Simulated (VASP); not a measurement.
# LiAg3 (Pm-3m) in VASP: single point with PBEsol

Aim: the single point of LiAg3 with PBEsol.

All numbers are computed with VASP 6.6.1; they aren't measurements. Logs are shortened: lines on timing, memory, paths and dates and some standing lists are left out, and cuts for length are marked.

**1. The cell of the first run**

The structure is cubic, space group Pm-3m (No. 221). The conventional cell has a = 4.045 Å, b = 4.045 Å, c = 4.045 Å, α = 90.00°, β = 90.00°, γ = 90.00°. Li (site symmetry m-3m) has 12 Ag at 2.86 Å within 3.8 Å. Ag (site symmetry 4/mmm) has 4 Li at 2.86 Å and 8 Ag at 2.86 Å within 3.8 Å.

**2. Single point, PBEsol**

INCAR

```
SYSTEM = LiAg3
PREC = Accurate
ENCUT = 750
EDIFF = 1E-6
ISMEAR = 0
SIGMA = 0.05
LREAL = .FALSE.
LASPH = .TRUE.
NELM = 120
ALGO = Normal
ISIF = 2
LWAVE = .FALSE.
LCHARG = .FALSE.
GGA = PS
NBANDS = 26
GGA_COMPAT = .FALSE.
```

KPOINTS

```
regular mesh
0
G
  6 6 6
  0 0 0
```

POSCAR

```
LiAg3
1.0
    4.0451300000      0.0000000000      0.0000000000
    0.0000000000      4.0451300000      0.0000000000
    0.0000000000      0.0000000000      4.0451300000
Li Ag
1 3
Direct
    0.0000000000      0.0000000000      0.0000000000
    0.0000000000      0.5000000000      0.5000000000
    0.5000000000      0.0000000000      0.5000000000
    0.5000000000      0.5000000000      0.0000000000
```

Potentials or basis: VASP PAW PBE potentials, release 64 (Li_sv, Ag).

Launch:

```
cat potpaw_PBE.64/Li_sv/POTCAR potpaw_PBE.64/Ag/POTCAR > POTCAR
mpirun -np 1 vasp_std > vasp.out
```

OUTCAR:

```text
SYSTEM = LiAg3
   PREC = Accurate
   ENCUT = 750
   EDIFF = 1E-6
   ISMEAR = 0
   LREAL = .FALSE.
   LASPH = .TRUE.
   NELM = 120
   ISIF = 2
   GGA = PS

 ion  position               nearest neighbor table
   1  0.000  0.000  0.000-   2 2.86   3 2.86   4 2.86   2 2.86   3 2.86   2 2.86   4 2.86   2 2.86
                             3 2.86   4 2.86   3 2.86   4 2.86
   2  0.000  0.500  0.500-   1 2.86   3 2.86   4 2.86   1 2.86   4 2.86   1 2.86   3 2.86   1 2.86
                             3 2.86   4 2.86   4 2.86   3 2.86
   3  0.500  0.000  0.500-   1 2.86   2 2.86   4 2.86   1 2.86   4 2.86   2 2.86   4 2.86   4 2.86
                             1 2.86   2 2.86   1 2.86   2 2.86
   4  0.500  0.500  0.000-   1 2.86   2 2.86   3 2.86   2 2.86   3 2.86   1 2.86   3 2.86   3 2.86
                             1 2.86   2 2.86   2 2.86   1 2.86

  LATTYP: Found a simple cubic cell.
 ALAT       =     4.0451300000

  Lattice vectors:

 A1 = (   4.0451300000,   0.0000000000,   0.0000000000)
 A2 = (   0.0000000000,   4.0451300000,   0.0000000000)
 A3 = (   0.0000000000,   0.0000000000,   4.0451300000)

Analysis of symmetry for initial positions (statically):
=====================================================================
 Subroutine PRICEL returns:
 Original cell was already a primitive cell.

 Routine SETGRP: Setting up the symmetry group for a
 simple cubic supercell.

 Subroutine GETGRP returns: Found 48 space group operations
 (whereof 48 operations were pure point group operations)
 out of a pool of 48 trial point group operations.

The static configuration has the point symmetry O_h .

Analysis of symmetry for dynamics (positions and initial velocities):
=====================================================================
 Subroutine PRICEL returns:
 Original cell was already a primitive cell.

 Routine SETGRP: Setting up the symmetry group for a
 simple cubic supercell.

 Subroutine GETGRP returns: Found 48 space group operations
 (whereof 48 operations were pure point group operations)
 out of a pool of 48 trial point group operations.

The dynamic configuration has the point symmetry O_h .

 Subroutine INISYM returns: Found 48 space group operations
 (whereof 48 operations are pure point group operations),
 and found     1 'primitive' translations

----------------------------------------------------------------------------------------

                                     Primitive cell

  volume of cell :      66.1908

  direct lattice vectors                    reciprocal lattice vectors
     4.045130000  0.000000000  0.000000000     0.247210844  0.000000000  0.000000000
     0.000000000  4.045130000  0.000000000     0.000000000  0.247210844  0.000000000
     0.000000000  0.000000000  4.045130000     0.000000000  0.000000000  0.247210844

  length of vectors
     4.045130000  4.045130000  4.045130000     0.247210844  0.247210844  0.247210844

  position of ions in fractional coordinates (direct lattice)
     0.000000000  0.000000000  0.000000000
     0.000000000  0.500000000  0.500000000
     0.500000000  0.000000000  0.500000000
     0.500000000  0.500000000  0.000000000

  ion indices of the primitive-cell ions
   primitive index   ion index
                 1           1
                 2           2
                 3           3
                 4           4

----------------------------------------------------------------------------------------

 KPOINTS: regular mesh

Automatic generation of k-mesh.
 Grid dimensions read from file:
 generate k-points for:    6    6    6

 Generating k-lattice:

  Cartesian coordinates                     Fractional coordinates (reciprocal lattice)
     0.041201807  0.000000000  0.000000000     0.166666667  0.000000000  0.000000000
     0.000000000  0.041201807  0.000000000     0.000000000  0.166666667  0.000000000
     0.000000000  0.000000000  0.041201807     0.000000000  0.000000000  0.166666667

  Length of vectors
     0.041201807  0.041201807  0.041201807

  Shift w.r.t. Gamma in fractional coordinates (k-lattice)
     0.000000000  0.000000000  0.000000000

 Subroutine IBZKPT returns following result:
 ===========================================

 Found     20 irreducible k-points:

 Following reciprocal coordinates:
            Coordinates               Weight
  0.000000  0.000000  0.000000      1.000000
  0.166667  0.000000  0.000000      6.000000
  0.333333  0.000000  0.000000      6.000000
  0.500000  0.000000  0.000000      3.000000
  0.166667  0.166667  0.000000     12.000000
  0.333333  0.166667  0.000000     24.000000
[... 12 lines left out ...]
  0.500000  0.500000  0.333333      6.000000
  0.500000  0.500000  0.500000      1.000000
   k-points           NKPTS =     20   k-points in BZ     NKDIM =     20   number of bands    NBANDS=     26
   number of dos      NEDOS =    301   number of ions     NIONS =      4
   total plane-waves  NPLWV =  46656
   dimension x,y,z NGX =    36 NGY =   36 NGZ =   36
   dimension x,y,z NGXF=    72 NGYF=   72 NGZF=   72
   ions per type =               1   3
   NGX,Y,Z   is equivalent  to a cutoff of  14.80, 14.80, 14.80 a.u.
   NGXF,Y,Z  is equivalent  to a cutoff of  29.59, 29.59, 29.59 a.u.
 SYSTEM =  LiAg3
   PREC   = accura    normal or accurate (medium, high low for compatibility)
   ISTART =      0    job   : 0-new  1-cont  2-samecut
   ICHARG =      2    charge: 1-file 2-atom 10-const
   ISPIN  =      1    spin polarized calculation?
   LNONCOLLINEAR =      F non collinear calculations
   LSORBIT =      F    spin-orbit coupling
   LASPH  =      T    aspherical Exc in radial PAW
   ENCUT  =  750.0 eV  55.12 Ry    7.42 a.u.   9.03  9.03  9.03*2*pi/ulx,y,z
   NELM   =    120;   NELMIN=  2; NELMDL= -5     # of ELM steps
   EDIFF  = 0.1E-05   stopping-criterion for ELM
   LREAL  =      F    real-space projection
   EDIFFG = 0.1E-04   stopping-criterion for IOM
   NSW    =      0    number of steps for IOM
   IBRION =     -1    ionic relax: 0-MD 1-quasi-New 2-CG
   NFREE  =      0    steps in history (QN), initial steepest desc. (CG)
   ISIF   =      2    stress and relaxation
   ISYM   =      2    0-nonsym 1-usesym 2-fastsym
   POTIM  = 0.5000    time-step for ionic-motion
   TEBEG  =    0.0;   TEEND  =   0.0 temperature during run
   PSTRESS=    0.0 pullay stress
   NELECT =      36.0000    total number of electrons
   NUPDOWN=      -1.0000    fix difference up-down
   EMIN   =  10.00;   EMAX   =-10.00  energy-range for DOS
   EFERMI =   0.00;   METHOD = LEGACY
   ISMEAR =     0;   SIGMA  =   0.05  broadening in eV -4-tet -1-fermi 0-gaus
   EFERMI_NEDOS =   21; number of points for ismear=-14 and -15
   IALGO  =     38    algorithm
   IMIX   =      4    mixing-type and parameters
     AMIX     =   0.40;   BMIX     =  1.00
     AMIX_MAG =   1.60;   BMIX_MAG =  1.00
  volume/ion in A,a.u.               =      16.55       111.67
  Fermi-wavevector in a.u.,A,eV,Ry     =   1.336318  2.525275 24.296550  1.785746
  Thomas-Fermi vector in A             =   2.464954
   LORBIT       =      0    0 simple, 1 ext, 2 COOP (PROOUT), +10 PAW based schemes
   GGA     = PS    functional components
   LHFCALC =     F    Hartree Fock is set to
   AEXX    =    0.0000 exact exchange contribution
   IVDW    =     0    specifies the selected vdW correction
   LEPSILON=     F    determine dielectric tensor
   LRPA    =     F    only Hartree local field effects (RPA)
 non-spin polarized calculation
 Gauss-broadening in eV      SIGMA  =   0.05
  energy-cutoff  :      750.00
  volume of cell :       66.19
 maximum number of plane-waves:      3136
   NGX = 19   NGY = 19   NGZ = 19

 number of electron      35.9999998 magnetization

 Free energy of the ion-electron system (eV)
  ---------------------------------------------------
  ext. energy  EPLUGINS =         0.00000000
  ---------------------------------------------------
  free energy    TOTEN  =       -12.37735623 eV

  energy without entropy =      -12.37368784  energy(sigma->0) =      -12.37552203

 E-fermi :   6.5909     XC(G=0): -11.3820

 val. band max:        6.5745734510   @ k =   0.5000   0.5000   0.1667
 cond. band min:       6.6387334151   @ k =   0.5000   0.5000   0.0000
 fundamental gap:      0.0641599641
 Fermi energy:         6.5909464907

 k-point     1 :       0.0000    0.0000    0.0000
  band No.  band energies     occupation
      1     -38.4839      2.00000
      2      -0.5820      2.00000
      3       0.4213      2.00000
      4       0.7536      2.00000
      5       0.7536      2.00000
      6       0.7536      2.00000
[... 18 lines left out ...]
     25      16.4558      0.00000
     26      16.4558      0.00000

 k-point     2 :       0.1667    0.0000    0.0000
  band No.  band energies     occupation
      1     -38.4838      2.00000
      2      -0.3336      2.00000
      3       0.5654      2.00000
      4       0.8000      2.00000
      5       0.8716      2.00000
      6       0.8716      2.00000
[... 18 lines left out ...]
     25      15.9886      0.00000
     26      16.7308      0.00000

 k-point     3 :       0.3333    0.0000    0.0000
  band No.  band energies     occupation
      1     -38.4836      2.00000
      2       0.2563      2.00000
      3       0.8196      2.00000
      4       0.9033      2.00000
      5       1.2058      2.00000
      6       1.2058      2.00000
[... 18 lines left out ...]
     25      15.2332      0.00000
     26      15.3452      0.00000

 k-point     4 :       0.5000    0.0000    0.0000
  band No.  band energies     occupation
      1     -38.4836      2.00000
      2       0.5929      2.00000
      3       0.9029      2.00000
      4       0.9620      2.00000
      5       1.5471      2.00000
      6       1.5471      2.00000
[... 18 lines left out ...]
     25      14.6873      0.00000
     26      15.2678      0.00000
[... 380 lines left out ...]
      1     -38.4833      2.00000
      2       0.7285      2.00000
      3       0.8715      2.00000
      4       0.9976      2.00000
      5       1.0860      2.00000
      6       1.6703      2.00000
[... 18 lines left out ...]
     25      19.8725      0.00000
     26      20.1155      0.00000

 k-point    19 :       0.5000    0.5000    0.3333
  band No.  band energies     occupation
      1     -38.4833      2.00000
      2       0.8099      2.00000
      3       0.8099      2.00000
      4       0.8240      2.00000
      5       0.8445      2.00000
      6       1.7564      2.00000
[... 18 lines left out ...]
     25      20.4026      0.00000
     26      21.3942      0.00000

 k-point    20 :       0.5000    0.5000    0.5000
  band No.  band energies     occupation
      1     -38.4833      2.00000
      2       0.7054      2.00000
      3       0.7054      2.00000
      4       0.7054      2.00000
      5       0.7310      2.00000
      6       1.7632      2.00000
[... 18 lines left out ...]
     25      21.8612      0.00000
     26      21.8612      0.00000

------------------------ aborting loop because EDIFF is reached ----------------------------------------

  FORCE on cell =-STRESS in cart. coord.  units (eV):
  Direction    XX          YY          ZZ          XY          YZ          ZX
  --------------------------------------------------------------------------------------
  -------------------------------------------------------------------------------------
  Total       -1.2184329     -1.2184329     -1.2184329      0.0000000     -0.0000000      0.0000000
  in kB      -29.4927141    -29.4927141    -29.4927141      0.0000000     -0.0000000      0.0000000
  external PRESSURE =     -29.4927141 kB  Pullay stress =       0.0000000 kB

 VOLUME and BASIS-vectors are now :
 -----------------------------------------------------------------------------
  energy-cutoff  :      750.00
  volume of cell :       66.19
      direct lattice vectors                 reciprocal lattice vectors
     4.045130000  0.000000000  0.000000000     0.247210844  0.000000000  0.000000000
     0.000000000  4.045130000  0.000000000     0.000000000  0.247210844  0.000000000
     0.000000000  0.000000000  4.045130000     0.000000000  0.000000000  0.247210844

 POSITION                                       TOTAL-FORCE (eV/Angst)
 -----------------------------------------------------------------------------------
      0.00000      0.00000      0.00000         0.000000      0.000000      0.000000
      0.00000      2.02257      2.02257         0.000000      0.000000      0.000000
      2.02257      0.00000      2.02257         0.000000      0.000000      0.000000
      2.02257      2.02257      0.00000         0.000000      0.000000      0.000000
 -----------------------------------------------------------------------------------
    total drift:                                0.000000      0.000000      0.000000

  FREE ENERGIE OF THE ION-ELECTRON SYSTEM (eV)
  ---------------------------------------------------
  free  energy   TOTEN  =       -12.3773562272 eV

  energy  without entropy=      -12.3736878359  energy(sigma->0) =      -12.37552203
```

Wall time 42 s (1 thread of Intel Xeon 8481C, shared host); peak memory 0.23 GiB.

What came out:

- Free energy: -12.3774 eV
- Pressure: -2.9 GPa
- Band gap on the k mesh: zero (bands 18 and 19 overlap by 2.08 eV)

Caveat: the PAW data sets were made with another functional, which shifts forces and pressure a little.

The gap in the log of VASP goes by the Fermi energy; the results here count the filled bands.